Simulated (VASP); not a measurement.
# Lattice of Re2C across functionals and dispersion corrections

How much does the cell of Re2C depend on the functional? The levels: LDA, PBEsol, r2SCAN, r2SCAN + rVV10, BLYP + D3(BJ), optB86b-vdW, r2SCAN + D4 and SCAN. The start is a computed cell from the Materials Project.

Method: LDA; plane waves and PAW (Re, C), in the first sound run; inputs show where later runs differ, in VASP 6.6.1.

## (1) Set-up

Before any relaxation, the start is as follows. It takes space group P6_3/mmc (No. 194, hexagonal). The conventional cell has a = 2.856 Å, b = 2.856 Å, c = 9.863 Å, α = 90.00°, β = 90.00°, γ = 120.00°. Nearest to Re lie 3 C at 2.16 Å. C has 6 Re at 2.16 Å nearest. Farther neighbours are not listed.

Structure file:

```cif
data_structure
_symmetry_space_group_name_H-M 'P6_3/mmc'
_symmetry_Int_Tables_number 194
_cell_length_a 2.8558
_cell_length_b 2.8558
_cell_length_c 9.8629
_cell_angle_alpha 90.000
_cell_angle_beta 90.000
_cell_angle_gamma 120.000
_cell_volume 69.66
loop_
_atom_site_label
_atom_site_type_symbol
_atom_site_symmetry_multiplicity
_atom_site_Wyckoff_symbol
_atom_site_fract_x
_atom_site_fract_y
_atom_site_fract_z
_atom_site_occupancy
Re1 Re 4 f 0.33333 0.66667 0.60835 1
C1 C 2 c 0.33333 0.66667 0.25000 1
```

## (2) Relaxation with LDA

The start need not lie at this functional's minimum. ISIF = 3 frees volume, shape and positions, and EDIFFG sets the threshold on forces and stress at which the search stops. LDA, the lowest rung, knows the local density alone.

Contents of INCAR:

```
SYSTEM = Re2C
PREC = Accurate
ENCUT = 560
EDIFF = 1E-06
NELM = 100
ISMEAR = -1
SIGMA = 0.05
LREAL = .FALSE.
ALGO = Normal
GGA = CA
NBANDS = 24
LASPH = .TRUE.
LORBIT = 11
LWAVE = .FALSE.
LCHARG = .FALSE.
KPAR = 4
IBRION = 2
NSW = 60
ISIF = 3
EDIFFG = -0.01
```

Contents of POSCAR:

```
Re2C
1.0
    2.8557741595      0.0000000000      0.0000000000
   -1.4278870797      2.4731729696      0.0000000000
    0.0000000000      0.0000000000      9.8628597200
Re C
4 2
Direct
    0.3333333300      0.6666666700      0.6083498100
    0.6666666700      0.3333333300      0.1083498100
    0.6666666700      0.3333333300      0.3916501900
    0.3333333300      0.6666666700      0.8916501900
    0.3333333300      0.6666666700      0.2500000000
    0.6666666700      0.3333333300      0.7500000000
```

Contents of KPOINTS:

```
Automatic mesh
0
Gamma
9 9 3
0 0 0
```

Potentials, in the order of the species: Re and C (PBE family, release 64).

The run is started by

```
$ mpirun -np 4 vasp_std
```

The log of the run:

```text
[banner, memory and clock lines left out]
running    4 mpi-ranks, on    1 nodes
 distrk:  each k-point on    1 cores,    4 groups
 distr:  one band on    1 cores,    1 groups

 POSCAR found type information on POSCAR ReC
 POSCAR found :  2 types and       6 ions
|                                                                             |
|               ----> ADVICE to this user running VASP <----                  |
|                                                                             |
|     You enforced a specific xc type in the INCAR file but a different       |
|     [... a line on the potential file left out ...]
|     I HOPE YOU KNOW WHAT YOU ARE DOING!                                     |
|                                                                             |

 LDA part: xc-table for (Slater(with rela. corr.)+CA(PZ))
 , standard interpolation
 POSCAR, INCAR and KPOINTS ok, starting setup
 FFT: planning ... GRIDC
 FFT: planning ... GRID_SOFT
 FFT: planning ... GRID
 WAVECAR not read
 entering main loop
       N       E                     dE             d eps       ncg     rms          rms(c)
DAV:   1     0.259444215930E+03    0.25944E+03   -0.16639E+04  2160   0.193E+03
DAV:   2    -0.389952119506E+02   -0.29844E+03   -0.27753E+03  2216   0.766E+02
DAV:   3    -0.777775421101E+02   -0.38782E+02   -0.36628E+02  2152   0.386E+02
DAV:   4    -0.825601458148E+02   -0.47826E+01   -0.45113E+01  2040   0.957E+01
DAV:   5    -0.830387191941E+02   -0.47857E+00   -0.46711E+00  2064   0.230E+01    0.911E+01
DAV:   6    -0.766785562241E+02    0.63602E+01   -0.37534E+01  2264   0.912E+01    0.286E+01
DAV:   7    -0.759926327976E+02    0.68592E+00   -0.64420E+00  2008   0.255E+01    0.123E+01
DAV:   8    -0.759200647816E+02    0.72568E-01   -0.76602E-01  1960   0.169E+01    0.708E-01
DAV:   9    -0.758983288389E+02    0.21736E-01   -0.17037E-01  2200   0.489E+00    0.424E-01
DAV:  10    -0.758966569444E+02    0.16719E-02   -0.20392E-02  2008   0.209E+00    0.543E-01
DAV:  11    -0.758959275611E+02    0.72938E-03   -0.43478E-03  2160   0.982E-01    0.883E-02
DAV:  12    -0.758959450117E+02   -0.17451E-04   -0.74758E-04  2024   0.382E-01    0.930E-02
DAV:  13    -0.758958903787E+02    0.54633E-04   -0.12973E-04  2136   0.163E-01    0.575E-02
DAV:  14    -0.758958886314E+02    0.17474E-05   -0.10242E-04  2296   0.826E-02    0.121E-02
DAV:  15    -0.758958866525E+02    0.19789E-05   -0.50345E-06  1432   0.348E-02    0.181E-02
DAV:  16    -0.758958865746E+02    0.77954E-07   -0.11543E-06  1152   0.362E-02
   1 F= -.75895887E+02 E0= -.75886416E+02  d E =-.758959E+02
 curvature:   0.00 expect dE= 0.000E+00 dE for cont linesearch  0.000E+00
 trial: gam= 0.00000 g(F)=  0.107E-03 g(S)=  0.391E+00 ort = 0.000E+00 (trialstep = 0.100E+01)
 search vector abs. value=  0.391E+00
 bond charge predicted
       N       E                     dE             d eps       ncg     rms          rms(c)
DAV:   1    -0.757941695557E+02    0.10172E+00   -0.87421E+01  1232   0.461E+02    0.358E+01
DAV:   2    -0.754944381907E+02    0.29973E+00   -0.11079E+00  1752   0.330E+01    0.122E+01
DAV:   3    -0.753443139111E+02    0.15012E+00   -0.22287E-01  1864   0.136E+01    0.877E-01
DAV:   4    -0.753356669520E+02    0.86470E-02   -0.21881E-02  2024   0.232E+00    0.920E-01
DAV:   5    -0.753346754017E+02    0.99155E-03   -0.54111E-03  2008   0.124E+00    0.447E-01
DAV:   6    -0.753347695372E+02   -0.94136E-04   -0.92337E-04  2256   0.556E-01    0.147E-01
DAV:   7    -0.753347922166E+02   -0.22679E-04   -0.54753E-05  2024   0.128E-01    0.308E-02
DAV:   8    -0.753347980620E+02   -0.58454E-05   -0.19174E-05  1888   0.102E-01    0.739E-03
DAV:   9    -0.753347974644E+02    0.59762E-06   -0.49257E-07  1152   0.241E-02
   2 F= -.75334797E+02 E0= -.75325799E+02  d E =0.561089E+00
[... from here on, the cycles between the ionic steps are left out ...]
   3 F= -.75939810E+02 E0= -.75930416E+02  d E =-.439238E-01
   4 F= -.75939862E+02 E0= -.75930470E+02  d E =-.439753E-01
   5 F= -.75939849E+02 E0= -.75930460E+02  d E =-.439623E-01
   6 F= -.75939290E+02 E0= -.75930273E+02  d E =0.559029E-03
   7 F= -.75940878E+02 E0= -.75931652E+02  d E =-.102862E-02
   8 F= -.75940876E+02 E0= -.75931647E+02  d E =-.102674E-02
   9 F= -.75940787E+02 E0= -.75931554E+02  d E =0.890064E-04
 trial-energy change:    0.000089  1 .order    0.000084   -0.000157    0.000325
 step:   0.2341(harm=  0.2440)  dis= 0.00014  next Energy=   -75.940900 (dE=-0.243E-04)
 bond charge predicted
       N       E                     dE             d eps       ncg     rms          rms(c)
DAV:   1    -0.759409533978E+02   -0.16664E-03   -0.90956E-03  1720   0.392E+00    0.332E-01
DAV:   2    -0.759409190049E+02    0.34393E-04   -0.16987E-04  1928   0.250E-01    0.120E-01
DAV:   3    -0.759409018501E+02    0.17155E-04   -0.32721E-05  1936   0.142E-01    0.650E-03
DAV:   4    -0.759409006630E+02    0.11871E-05   -0.86694E-07  1024   0.221E-02    0.110E-02
DAV:   5    -0.759409005438E+02    0.11917E-06   -0.71729E-07   824   0.214E-02
  10 F= -.75940901E+02 E0= -.75931670E+02  d E =-.249278E-04
 curvature:  -0.12 expect dE=-0.385E-05 dE for cont linesearch -0.511E-07
 trial: gam= 0.18223 g(F)=  0.110E-04 g(S)=  0.205E-04 ort =-0.936E-05 (trialstep = 0.647E+00)
 search vector abs. value=  0.351E-04
 reached required accuracy - stopping structural energy minimisation
```

Wall time 1.8 min (4 MPI ranks of Intel Xeon Platinum 8259CL at 2.50GHz (Skylake/Cascade Lake), shared host); peak memory 0.83 GiB; 6.2 min of CPU time.

The logs omit lines about the potential files and the build; timing stands in the text.

From OUTCAR (step 2):

```text
ion  position               nearest neighbor table
   1  0.333  0.667  0.608-   6 2.16   6 2.16   6 2.16   3 2.70   3 2.70   3 2.70   4 2.79
   2  0.667  0.333  0.108-   5 2.16   5 2.16   5 2.16   4 2.70   4 2.70   4 2.70   3 2.79
   3  0.667  0.333  0.392-   5 2.16   5 2.16   5 2.16   1 2.70   1 2.70   1 2.70   2 2.79
   4  0.333  0.667  0.892-   6 2.16   6 2.16   6 2.16   2 2.70   2 2.70   2 2.70   1 2.79
   5  0.333  0.667  0.250-   2 2.16   3 2.16   2 2.16   3 2.16   2 2.16   3 2.16
   6  0.667  0.333  0.750-   1 2.16   4 2.16   1 2.16   4 2.16   1 2.16   4 2.16

  LATTYP: Found a hexagonal cell.
 ALAT       =     2.8557741595
 C/A-ratio  =     3.4536553555

 Subroutine GETGRP returns: Found 24 space group operations
 (whereof 12 operations were pure point group operations)

The static configuration has the point symmetry D_3d.
 The point group associated with its full space group is D_6h.

 Found     24 irreducible k-points:

   k-points           NKPTS =     24   k-points in BZ     NKDIM =     24   number of bands    NBANDS=     24

   dimension x,y,z NGX =    24 NGY =   24 NGZ =   80
   dimension x,y,z NGXF=    48 NGYF=   48 NGZF=  160

   ENCUT  =  560.0 eV  41.16 Ry    6.42 a.u.   5.51  5.51 19.03*2*pi/ulx,y,z

   NELECT =      36.0000    total number of electrons

 k-points in reciprocal lattice and weights: Automatic mesh
   0.00000000  0.00000000  0.00000000       0.004
   0.11111111  0.00000000  0.00000000       0.025
   0.22222222  0.00000000  0.00000000       0.025
   0.33333333  0.00000000  0.00000000       0.025
   0.44444444  0.00000000  0.00000000       0.025
   0.11111111  0.11111111  0.00000000       0.025
   0.22222222  0.11111111  0.00000000       0.049
   0.33333333  0.11111111  0.00000000       0.049
   0.44444444  0.11111111  0.00000000       0.025
[...]
0.33333333  0.22222222  0.33333333       0.099
   0.33333333  0.33333333  0.33333333       0.016

 average (electrostatic) potential at core
       1 -38.4003       2 -38.4003       3 -38.4003       4 -38.4003       5 -46.5580
       6 -46.5580

 E-fermi :   8.7910

 k-point     1 :       0.0000    0.0000    0.0000
  band No.  band energies     occupation
    ...
     14       6.7222      2.00000
     15       6.7222      2.00000
     16       6.8184      2.00000
     17       6.8184      2.00000
     18       6.9299      2.00000
     19       9.0578      0.00958
     20       9.1567      0.00133
     21       9.1567      0.00133
     22       9.2996      0.00008
     23       9.2996      0.00008
    ...

 k-point     2 :       0.1111    0.0000    0.0000
  band No.  band energies     occupation
    ...
     15       6.6721      2.00000
     16       6.7442      2.00000
     17       6.7947      2.00000
     18       7.1544      2.00000
     19       7.6324      2.00000
     20       9.1429      0.00175
     21       9.1495      0.00154
     22       9.5449      0.00000
     23      10.3343      0.00000
     24      10.7734      0.00000

 k-point     3 :       0.2222    0.0000    0.0000
  band No.  band energies     occupation
    ...
     15       6.2132      2.00000
     16       6.6909      2.00000
     17       7.3506      2.00000
     18       7.5278      2.00000
     19       8.0482      2.00000
     20       9.2370      0.00027
     21       9.3918      0.00001
     22      10.0960      0.00000
     23      10.6892      0.00000
     24      11.5253      0.00000

  Total       -0.0350072     -0.0350072      0.0099001     -0.0000000     -0.0000000      0.0000000
  in kB       -0.8229672     -0.8229672      0.2327370     -0.0000000     -0.0000000      0.0000000
  external PRESSURE =      -0.4710658 kB  Pullay stress =       0.0000000 kB

  energy-cutoff  :      560.00
  volume of cell :       68.15
      direct lattice vectors                 reciprocal lattice vectors
     2.831821078 -0.000000000  0.000000000     0.353129655  0.203879501  0.000000000
    -1.415910539  2.452428993 -0.000000000     0.000000000  0.407759003  0.000000000
     0.000000000 -0.000000000  9.813475665    -0.000000000 -0.000000000  0.101900696

 POSITION                                       TOTAL-FORCE (eV/Angst)
 -----------------------------------------------------------------------------------
     -0.00000      1.63495      5.96844         0.000000     -0.000000      0.007558
      1.41591      0.81748      1.06170        -0.000000     -0.000000      0.007558
      1.41591      0.81748      3.84503        -0.000000      0.000000     -0.007558
     -0.00000      1.63495      8.75177        -0.000000      0.000000     -0.007558
     -0.00000      1.63495      2.45337         0.000000     -0.000000     -0.000000
      1.41591      0.81748      7.36011        -0.000000      0.000000     -0.000000
 -----------------------------------------------------------------------------------
    total drift:                               -0.000001      0.000001     -0.000000

  FREE ENERGIE OF THE ION-ELECTRON SYSTEM (eV)
  ---------------------------------------------------
  free  energy   TOTEN  =       -75.9409005438 eV

  energy  without entropy=      -75.9224389760  energy(sigma->0) =      -75.93166976

 reached required accuracy - stopping structural energy minimisation

 total charge
# of ion       s       p       d       tot
------------------------------------------
    1        0.596   0.770   5.064   6.430
    2        0.596   0.770   5.064   6.430
    3        0.596   0.770   5.064   6.430
    4        0.596   0.770   5.064   6.430
    5        0.842   1.554   0.000   2.396
    6        0.842   1.554   0.000   2.396
--------------------------------------------------
tot          4.068   6.189  20.255  30.512

[... 3 further parts left out ...]
```

CONTCAR:

```
Re2C
   1.00000000000000
     2.8318210783885003   -0.0000000000004834    0.0000000000000000
    -1.4159105391450879    2.4524289928587266   -0.0000000000000000
     0.0000000000000000   -0.0000000000000000    9.8134756648547405
  Re              C
     4     2
Direct
     0.3333333300000021    0.6666666699999979    0.6081883212852043
     0.6666666699999979    0.3333333300000021    0.1081883212852044
     0.6666666699999979    0.3333333300000021    0.3918116787147956
     0.3333333300000021    0.6666666699999979    0.8918116787147957
     0.3333333300000021    0.6666666699999979    0.2500000000000000
     0.6666666699999979    0.3333333300000021    0.7500000000000000
```

The k-mesh is coarse for a metal. The PAW data sets were made with PBE, though LDA sets exist; this is a small mismatch. The data set Re keeps the semicore shell frozen, which is cheaper and a little less accurate. The run keeps the 24 symmetry operations of its start, so it cannot find a distortion of lower symmetry.

The steps of the relaxation:

```tsv
step	energy less that of the first step (eV)	largest force (eV/Å)	pressure (GPa)	volume (Å³)
1	0.0000	0.0235	-9.25	69.66
2	0.5611	0.3129	41.37	63.12
3	-0.0439	0.0802	-0.29	68.22
4	-0.0440	0.0818	0.01	68.17
5	-0.0440	0.0831	0.19	68.14
6	-0.0434	0.1351	0.14	68.09
7	-0.0450	0.0154	0.19	68.12
8	-0.0450	0.0105	0.19	68.12
9	-0.0449	0.0056	-0.48	68.22
10	-0.0450	0.0076	-0.05	68.15
```

```tsv
conventional cell, symmetrised	before	after	change
a (Å)	2.856	2.832	-0.8 %
b (Å)	2.856	2.832	-0.8 %
c (Å)	9.863	9.813	-0.5 %
volume (Å³/atom)	11.61	11.36	-2.2 %
```

Final coordinates:

```cif
data_structure
_symmetry_space_group_name_H-M 'P 1'
_symmetry_Int_Tables_number 1
_cell_length_a 2.8318
_cell_length_b 2.8318
_cell_length_c 9.8135
_cell_angle_alpha 90.000
_cell_angle_beta 90.000
_cell_angle_gamma 120.000
_cell_volume 68.15
loop_
_atom_site_label
_atom_site_type_symbol
_atom_site_fract_x
_atom_site_fract_y
_atom_site_fract_z
_atom_site_occupancy
Re1 Re 0.33333 0.66667 0.60819 1
Re2 Re 0.66667 0.33333 0.10819 1
Re3 Re 0.66667 0.33333 0.39181 1
Re4 Re 0.33333 0.66667 0.89181 1
C5 C 0.33333 0.66667 0.25000 1
C6 C 0.66667 0.33333 0.75000 1
```

This step gave:

```yaml
electrons: 36
bands: 24
irreducible_k_points: 24
symmetry_operations: 24
free_energy_toten: -75.9409 eV
energy_at_zero_smearing: -75.9317 eV
fermi_energy: 8.791 eV
pressure: -0.04711 GPa
metallic: yes
scf_cycles_over_all_ionic_steps: 65
```

It ends with a largest force of 0.008 eV/Å and a pressure of -0.05 GPa. The conventional cell has a = 2.832 and c = 9.813 Å.

(Part 1 of 3 ends here.)

[Lines on the potential files, build, host, timing and source positions are cut from VASP's logs without a mark.]

[Logs are printed without paths, hosts, clocks, repeated set-up lines and the standing remarks that a program may print on its own settings, such as how far it seeks lower states.]

[Hosts, paths, dates, database ids (printed as entryN), source tags and the programs' standing remarks are cut or masked in the printed files.]

[A measured line is paired with the nearest computed mode of its activity, which favours agreement.]

[In band tables of VASP the shares of atoms and orbitals are scaled to a sum of 1 inside the atoms' spheres.]
